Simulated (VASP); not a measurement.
# NaCa12W4O24 (a cell with a defect) (Na_i hop between voids (2.3 A)) in VASP: single point with r2SCAN

Aim: the single point of NaCa12W4O24 (a cell with a defect) (Na_i hop between voids (2.3 A)) with r2SCAN.

Program: VASP 6.6.1. These are calculated values, not measurements. Logs are shortened: lines on timing, memory, paths and dates and some standing lists are left out, and cuts for length are marked.

### 1 The cell of the first run

The cell holds a defect, 41 atoms: a = 8.021 Å, b = 8.021 Å, c = 9.691 Å, α = 67.05°, β = 112.95°, γ = 87.09°.

### 2 Single point, r2SCAN

Contents of POSCAR:

```
NaCa12W4O24
1.0
    5.5255786100      5.8138713600     -0.0088355000
   -5.5255786100      5.8138713600      0.0088355000
   -5.4716565800      0.0000000000      7.9990286300
Ca W O Na
12 4 24 1
Direct
   -0.0340818289      0.5380273050      0.4485137280
    0.5347244882     -0.0553509695      0.5691739264
    0.3204512344      0.6016087060      0.7200979868
    0.8262618518      0.1407071230      0.7424375542
    0.3600488206      0.0989875804      0.7587984972
    0.8756998397      0.5655647498      0.7666284280
    0.1440221440      0.7867864477     -0.0272847544
    0.7518614785      0.2476253979      0.0156949657
    0.1541582721      0.3856004790      0.2562797273
    0.6217745309      0.9215732592      0.2467132634
    0.1738373542      0.9010799981      0.2737165754
    0.6523241629      0.3307900808      0.3226109540
    0.2531581760      0.2489671326     -0.0007475613
    0.7591702478      0.7502092415     -0.0002813397
   -0.0029564511     -0.0105558985      0.5003754030
    0.4935866114      0.5072763693      0.4962558836
    0.3043235118      0.1569891541      0.2302092210
    0.7069054754      0.6649049417      0.1878051333
    0.5081102897      0.7754181357      0.8447762993
    1.0023738133      0.2281433353      0.9462241281
    0.2371515782      0.9270507755      0.5182036578
    0.7530066057      0.4300544973      0.5415339566
    0.1849236849      0.5082772083      0.9569026430
    0.6881347580      0.0135361568      0.9314770685
    0.4879012235      0.2425344767      0.5480963921
    0.9973708638      0.7284006508      0.5862657265
    0.3966053341      0.5472873840      0.2666188344
    0.9038132266      0.0058050165      0.2749155722
    0.0892921732      0.9887250310      0.7126723708
    0.5929725990      0.4549406811      0.7283867151
   -0.0208691191      0.2583140953      0.4079082409
    0.5096744116      0.7575900064      0.4300824449
    0.3324617254      1.0004647501      0.0311848087
    0.8433668640      0.5088980601      0.0277307735
    0.2554200244      0.5598385145      0.4798322955
    0.7400197097      0.0330298107      0.4580427923
    0.0109068872      0.7351460372      0.1422377271
    0.5092589276      0.2836472366      0.0731632627
    0.2060044368      0.3373921499      0.7717106359
    0.8241677697      0.8319521053      0.8081944414
    0.4542139861      0.5877741094      0.0435282925
```

Contents of INCAR.step1:

```
ALGO = Normal
EDIFF = 1E-4
ENCUT = 520
GGA = PE
ISMEAR = 0
LASPH = T
LCHARG = F
LREAL = Auto
LWAVE = T
NBANDS = 190
NELECT = 326.0
NELM = 60
PREC = Accurate
SIGMA = 0.01
```

Contents of INCAR.step2:

```
ALGO = Normal
EDIFF = 1E-6
ENCUT = 520
ISIF = 2
ISMEAR = 0
ISTART = 1
LASPH = T
LCHARG = F
LMIXTAU = T
LREAL = Auto
LWAVE = F
METAGGA = R2SCAN
NBANDS = 190
NELECT = 326.0
NELM = 60
PREC = Accurate
SIGMA = 0.01
```

Contents of KPOINTS:

```
k-points
0
Gamma
  1 1 1
```

Potentials or basis: VASP PAW PBE potentials, release 64 (Ca_sv, W_sv, O, Na_pv).

On the command line:

```console
> cat potpaw_PBE.64/Ca_sv/POTCAR potpaw_PBE.64/W_sv/POTCAR potpaw_PBE.64/O/POTCAR potpaw_PBE.64/Na_pv/POTCAR > POTCAR
> cp INCAR.step1 INCAR
> mpirun -np 1 vasp_gam > vasp.out
> cp INCAR.step2 INCAR
> mpirun -np 1 vasp_gam > vasp.out
```

OUTCAR:

```text
EDIFF = 1E-6
   ENCUT = 520
   ISIF = 2
   ISMEAR = 0
   ISTART = 1
   LASPH = T
   LREAL = Auto
   METAGGA = R2SCAN
   NELECT = 326.0
   NELM = 60
   PREC = Accurate

 ion  position               nearest neighbor table
   1  0.966  0.538  0.449-  35 2.25  22 2.28  18 2.33  26 2.35  31 2.43
   2  0.535  0.945  0.569-  21 2.26  36 2.30  25 2.32  32 2.35  40 2.35
   3  0.320  0.602  0.720-  39 2.31  35 2.34  26 2.35  30 2.39  19 2.40  21 2.43  41 2.84  15 3.26
                            16 3.28  13 3.31
   4  0.826  0.141  0.742-  22 2.23  40 2.31  20 2.32  24 2.42  25 2.48  29 2.55   7 3.07  16 3.20

   5  0.360  0.099  0.759-  39 2.29  29 2.33  24 2.38  19 2.46  25 2.54  33 2.55
   6  0.876  0.566  0.767-  26 2.32  23 2.33  40 2.37  30 2.42  20 2.46  34 2.51  13 3.18
   7  0.144  0.787  0.973-  37 2.21  29 2.25  23 2.31  40 2.35  33 2.43  41 2.57   4 3.07  14 3.22

   8  0.752  0.248  0.016-  38 2.26  28 2.27  34 2.29  24 2.33  30 2.36  20 2.37
   9  0.154  0.386  0.256-  17 2.29  27 2.38  31 2.40  34 2.42  16 3.30
  10  0.622  0.922  0.247-  33 2.28  32 2.29  28 2.34  36 2.43  18 2.47  13 3.19  15 3.29
  11  0.174  0.901  0.274-  28 2.29  37 2.30  21 2.32  17 2.32  32 2.45  35 2.54  16 3.28  15 3.30
                            13 3.31
  12  0.652  0.331  0.323-  36 2.14  27 2.36  31 2.38  22 2.42  38 2.43  41 2.46  16 3.13  15 3.15

  13  0.253  0.249  0.999-  39 1.90  20 1.91  17 1.92  33 1.93  23 1.96  38 1.97   6 3.18  10 3.19
                             3 3.31  11 3.31
  14  0.759  0.750  1.000-  34 1.89  18 1.90  37 1.92  19 1.93  24 1.93  40 2.00  41 2.93   7 3.22

  15  0.997  0.989  0.500-  21 1.89  29 1.89  36 1.92  26 1.93  31 1.96  28 1.96  12 3.15   3 3.26
                            10 3.29  11 3.30
  16  0.494  0.507  0.496-  35 1.87  32 1.88  30 1.92  27 1.93  22 1.96  25 1.99  12 3.13   4 3.20
                             3 3.28  11 3.28   9 3.30
  17  0.304  0.157  0.230-  13 1.92   9 2.29  11 2.32
  18  0.707  0.665  0.188-  14 1.90  41 2.24   1 2.33  10 2.47
  19  0.508  0.775  0.845-  14 1.93  41 2.15   3 2.40   5 2.46
  20  0.002  0.228  0.946-  13 1.91   4 2.32   8 2.37   6 2.46
  21  0.237  0.927  0.518-  15 1.89   2 2.26  11 2.32   3 2.43
  22  0.753  0.430  0.542-  16 1.96   4 2.23   1 2.28  12 2.42
  23  0.185  0.508  0.957-  13 1.96  41 2.22   7 2.31   6 2.33
[... 11 lines left out ...]
  35  0.255  0.560  0.480-  16 1.87   1 2.25   3 2.34  11 2.54
  36  0.740  0.033  0.458-  15 1.92  12 2.14   2 2.30  10 2.43
  37  0.011  0.735  0.142-  14 1.92   7 2.21  11 2.30
  38  0.509  0.284  0.073-  13 1.97   8 2.26  41 2.34  12 2.43
  39  0.206  0.337  0.772-  13 1.90   5 2.29   3 2.31
  40  0.824  0.832  0.808-  14 2.00   4 2.31   7 2.35   2 2.35   6 2.37
  41  0.454  0.588  0.044-  19 2.15  23 2.22  18 2.24  27 2.29  38 2.34  12 2.46   7 2.57   3 2.84
                            14 2.93

  LATTYP: Found a base centered monoclinic cell.
 ALAT       =    11.0511713481
 B/A-ratio  =     1.0521728741
 C/A-ratio  =     0.8769579833
 COS(beta)  =    -0.5659071793

  Lattice vectors:

 A1 = (   5.5255786100,  -5.8138713600,  -0.0088355000)
 A2 = (   5.5255786100,   5.8138713600,  -0.0088355000)
 A3 = (  -5.4716565800,   0.0000000000,   7.9990286300)

Analysis of symmetry for initial positions (statically):
=====================================================================
 Subroutine PRICEL returns:
 Original cell was already a primitive cell.

 Routine SETGRP: Setting up the symmetry group for a
 base centered monoclinic supercell.

 Subroutine GETGRP returns: Found  1 space group operations
 (whereof  1 operations were pure point group operations)
 out of a pool of  4 trial point group operations.

The static configuration has the point symmetry C_1 .

Analysis of symmetry for dynamics (positions and initial velocities):
=====================================================================
 Subroutine PRICEL returns:
 Original cell was already a primitive cell.

 Routine SETGRP: Setting up the symmetry group for a
 base centered monoclinic supercell.

 Subroutine GETGRP returns: Found  1 space group operations
 (whereof  1 operations were pure point group operations)
 out of a pool of  4 trial point group operations.

The dynamic configuration has the point symmetry C_1 .

 Subroutine INISYM returns: Found  1 space group operations
 (whereof  1 operations are pure point group operations),
 and found     1 'primitive' translations

----------------------------------------------------------------------------------------

                                     Primitive cell

  volume of cell :     513.3755

  direct lattice vectors                    reciprocal lattice vectors
     5.525578610  5.813871360 -0.008835500     0.090587345  0.086001215  0.061965379
    -5.525578610  5.813871360  0.008835500    -0.090587345  0.086001215 -0.061965379
    -5.471656580  0.000000000  7.999028630     0.000200120  0.000000000  0.125152070

  length of vectors
     8.020797793  8.020797793  9.691412939     0.139434516  0.139434516  0.125152230

  position of ions in fractional coordinates (direct lattice)
     0.965918171  0.538027305  0.448513728
     0.534724488  0.944649031  0.569173926
     0.320451234  0.601608706  0.720097987
     0.826261852  0.140707123  0.742437554
     0.360048821  0.098987580  0.758798497
     0.875699840  0.565564750  0.766628428
[... 33 lines left out ...]
     0.824167770  0.831952105  0.808194441
     0.454213986  0.587774109  0.043528292

  ion indices of the primitive-cell ions
   primitive index   ion index
                 1           1
                 2           2
                 3           3
                 4           4
                 5           5
                 6           6
[... 33 lines left out ...]
                40          40
                41          41

----------------------------------------------------------------------------------------

 KPOINTS: k-points

Automatic generation of k-mesh.
 Grid dimensions read from file:
 generate k-points for:    1    1    1

 Generating k-lattice:

  Cartesian coordinates                     Fractional coordinates (reciprocal lattice)
     0.090587345  0.086001215  0.061965379     1.000000000 -0.000000000  0.000000000
    -0.090587345  0.086001215 -0.061965379    -0.000000000  1.000000000  0.000000000
     0.000200120  0.000000000  0.125152070     0.000000000 -0.000000000  1.000000000

  Length of vectors
     0.139434516  0.139434516  0.125152230

  Shift w.r.t. Gamma in fractional coordinates (k-lattice)
     0.000000000  0.000000000  0.000000000

 Subroutine IBZKPT returns following result:
 ===========================================

 Found      1 irreducible k-points:

 Following reciprocal coordinates:
            Coordinates               Weight
  0.000000  0.000000  0.000000      1.000000
   k-points           NKPTS =      1   k-points in BZ     NKDIM =      1   number of bands    NBANDS=    190
   number of dos      NEDOS =    301   number of ions     NIONS =     41
   total plane-waves  NPLWV = 259200
   dimension x,y,z NGX =    60 NGY =   60 NGZ =   72
   dimension x,y,z NGXF=   120 NGYF=  120 NGZF=  144
   ions per type =              12   4  24   1
   NGX,Y,Z   is equivalent  to a cutoff of  12.44, 12.44, 12.35 a.u.
   NGXF,Y,Z  is equivalent  to a cutoff of  24.87, 24.87, 24.70 a.u.
 SYSTEM =  unknown system
   PREC   = accura    normal or accurate (medium, high low for compatibility)
   ISTART =      1    job   : 0-new  1-cont  2-samecut
   ICHARG =      0    charge: 1-file 2-atom 10-const
   ISPIN  =      1    spin polarized calculation?
   LNONCOLLINEAR =      F non collinear calculations
   LSORBIT =      F    spin-orbit coupling
   LASPH  =      T    aspherical Exc in radial PAW
   ENCUT  =  520.0 eV  38.22 Ry    6.18 a.u.  14.91 14.91 18.02*2*pi/ulx,y,z
   NELM   =     60;   NELMIN=  2; NELMDL=  0     # of ELM steps
   EDIFF  = 0.1E-05   stopping-criterion for ELM
   LREAL  =      T    real-space projection
   EDIFFG = 0.1E-04   stopping-criterion for IOM
   NSW    =      0    number of steps for IOM
   IBRION =     -1    ionic relax: 0-MD 1-quasi-New 2-CG
   NFREE  =      0    steps in history (QN), initial steepest desc. (CG)
   ISIF   =      2    stress and relaxation
   ISYM   =      2    0-nonsym 1-usesym 2-fastsym
   POTIM  = 0.5000    time-step for ionic-motion
   TEBEG  =    0.0;   TEEND  =   0.0 temperature during run
   PSTRESS=    0.0 pullay stress
   NELECT =     326.0000    total number of electrons
   NUPDOWN=      -1.0000    fix difference up-down
   EMIN   =  10.00;   EMAX   =-10.00  energy-range for DOS
   EFERMI =   0.00;   METHOD = LEGACY
   ISMEAR =     0;   SIGMA  =   0.01  broadening in eV -4-tet -1-fermi 0-gaus
   EFERMI_NEDOS =   21; number of points for ismear=-14 and -15
   IALGO  =     38    algorithm
   IMIX   =      4    mixing-type and parameters
     AMIX     =   0.40;   BMIX     =  1.00
     AMIX_MAG =   1.60;   BMIX_MAG =  1.00
  volume/ion in A,a.u.               =      12.52        84.50
  Fermi-wavevector in a.u.,A,eV,Ry     =   1.407135  2.659099 26.939915  1.980028
  Thomas-Fermi vector in A             =   2.529424
   LORBIT       =      0    0 simple, 1 ext, 2 COOP (PROOUT), +10 PAW based schemes
   METAGGA = R2SCAN    functional components
   LHFCALC =     F    Hartree Fock is set to
   AEXX    =    0.0000 exact exchange contribution
   IVDW    =     0    specifies the selected vdW correction
   LEPSILON=     F    determine dielectric tensor
   LRPA    =     F    only Hartree local field effects (RPA)
 non-spin polarized calculation
 Gauss-broadening in eV      SIGMA  =   0.01
  energy-cutoff  :      520.00
  volume of cell :      513.38
 maximum number of plane-waves:      6898
 NGX is ok and might be reduce to    60
   NGX = 29   NGY = 29   NGZ = 37

 number of electron     326.0000003 magnetization

 Free energy of the ion-electron system (eV)
  ---------------------------------------------------
  ext. energy  EPLUGINS =         0.00000000
  ---------------------------------------------------
  free energy    TOTEN  =      -561.29836024 eV

  energy without entropy =     -561.29836024  energy(sigma->0) =     -561.29836024

 E-fermi :   2.8945     XC(G=0): -11.4382

 val. band max:        2.7235507326   @ k =   0.0000   0.0000   0.0000
 cond. band min:       6.2822846415   @ k =   0.0000   0.0000   0.0000
 fundamental gap:      3.5587339090
 Fermi energy:         2.8945147013

 k-point     1 :       0.0000    0.0000    0.0000
  band No.  band energies     occupation
      1     -73.5478      2.00000
      2     -73.5333      2.00000
      3     -73.4304      2.00000
      4     -73.4072      2.00000
      5     -37.1294      2.00000
      6     -37.0745      2.00000
[... 167 lines left out ...]
    174       7.0999      0.00000
    175       7.1552      0.00000
 [bands above 175 left out]

------------------------ aborting loop because EDIFF is reached ----------------------------------------

  FORCE on cell =-STRESS in cart. coord.  units (eV):
  Direction    XX          YY          ZZ          XY          YZ          ZX
  --------------------------------------------------------------------------------------
  -------------------------------------------------------------------------------------
  Total       10.7460427      0.4001372      9.0954070      7.0651930     -2.0730111      5.0019912
  in kB       33.5369842      1.2487756     28.3855675     22.0495369     -6.4695945     15.6105558
  external PRESSURE =      21.0571091 kB  Pullay stress =       0.0000000 kB

 VOLUME and BASIS-vectors are now :
 -----------------------------------------------------------------------------
  energy-cutoff  :      520.00
  volume of cell :      513.38
      direct lattice vectors                 reciprocal lattice vectors
     5.525578610  5.813871360 -0.008835500     0.090587345  0.086001215  0.061965379
    -5.525578610  5.813871360  0.008835500    -0.090587345  0.086001215 -0.061965379
    -5.471656580  0.000000000  7.999028630     0.000200120  0.000000000  0.125152070

 POSITION                                       TOTAL-FORCE (eV/Angst)
 -----------------------------------------------------------------------------------
     -0.08977      8.74375      3.58389         0.015489      0.002982      0.002428
     -5.37939      8.60089      4.55646        -0.001060     -0.021141     -0.001224
     -5.49369      5.36074      5.76257        -0.016166      0.044824      0.061275
     -0.27428      5.62183      5.93272         0.035880      0.003398      0.012955
     -2.70937      2.66878      6.06734         0.027586      0.013181     -0.033173
     -2.48105      8.37933      6.12954        -0.011271     -0.045734     -0.040358
[... 33 lines left out ...]
     -4.46518      9.62847      6.46484         0.068368      0.037966     -0.085053
     -0.97617      6.05798      0.34936         0.033512     -0.007954      0.002319
 -----------------------------------------------------------------------------------
    total drift:                                0.019056      0.017607     -0.013175

  FREE ENERGIE OF THE ION-ELECTRON SYSTEM (eV)
  ---------------------------------------------------
  free  energy   TOTEN  =      -561.2983602436 eV

  energy  without entropy=     -561.2983602436  energy(sigma->0) =     -561.29836024
```

It took 6.5 min on 1 thread of Intel Xeon 6975P-C (Granite Rapids), shared host; peak memory 0.64 GiB.

What came out:

```yaml
Free_energy: -561.2984 eV
Largest_force: 0.235 eV/Å
```

Forces on the atoms (eV/Å):
```
Ca   0.015  0.003  0.002
Ca  -0.001 -0.021 -0.001
Ca  -0.016  0.045  0.061
Ca   0.036  0.003  0.013
Ca   0.028  0.013 -0.033
Ca  -0.011 -0.046 -0.040
Ca   0.049  0.068  0.029
Ca   0.011  0.013 -0.019
Ca  -0.032  0.001  0.020
Ca   0.033  0.010  0.003
Ca   0.053  0.000 -0.038
Ca  -0.052  0.035 -0.081
W   -0.010  0.075  0.033
W   -0.026  0.027 -0.059
W   -0.038 -0.006 -0.059
W    0.141 -0.026  0.020
O   -0.009  0.012  0.203
O   -0.115 -0.140  0.150
O   -0.075 -0.140 -0.128
O   -0.092 -0.175 -0.019
O    0.148  0.130  0.041
O    0.081  0.105  0.007
O   -0.092  0.116  0.001
O   -0.146  0.096 -0.025
O    0.047 -0.099  0.018
O    0.067 -0.143  0.057
O    0.029 -0.005 -0.217
O    0.048 -0.036 -0.112
O   -0.090  0.054  0.174
O   -0.041  0.021  0.186
O   -0.073  0.123 -0.050
O   -0.124  0.180 -0.041
O    0.161 -0.141  0.001
O    0.185 -0.111  0.039
O   -0.177 -0.139 -0.043
O   -0.089 -0.148  0.020
O    0.039  0.095  0.164
O    0.020  0.124  0.031
O    0.017 -0.005 -0.225
O    0.068  0.038 -0.085
Na   0.034 -0.008  0.002
```

Caveat: the k points lie up to 0.88 Å⁻¹ apart; the cell carries a net charge on a neutralising background, which shifts energy and pressure; the cell is charged against a uniform background, so pressure and absolute levels hang on convention; the PAW data sets were made with another functional, which shifts forces and pressure a little; spin-orbit coupling is left out, which moves the levels of the heavy elements.
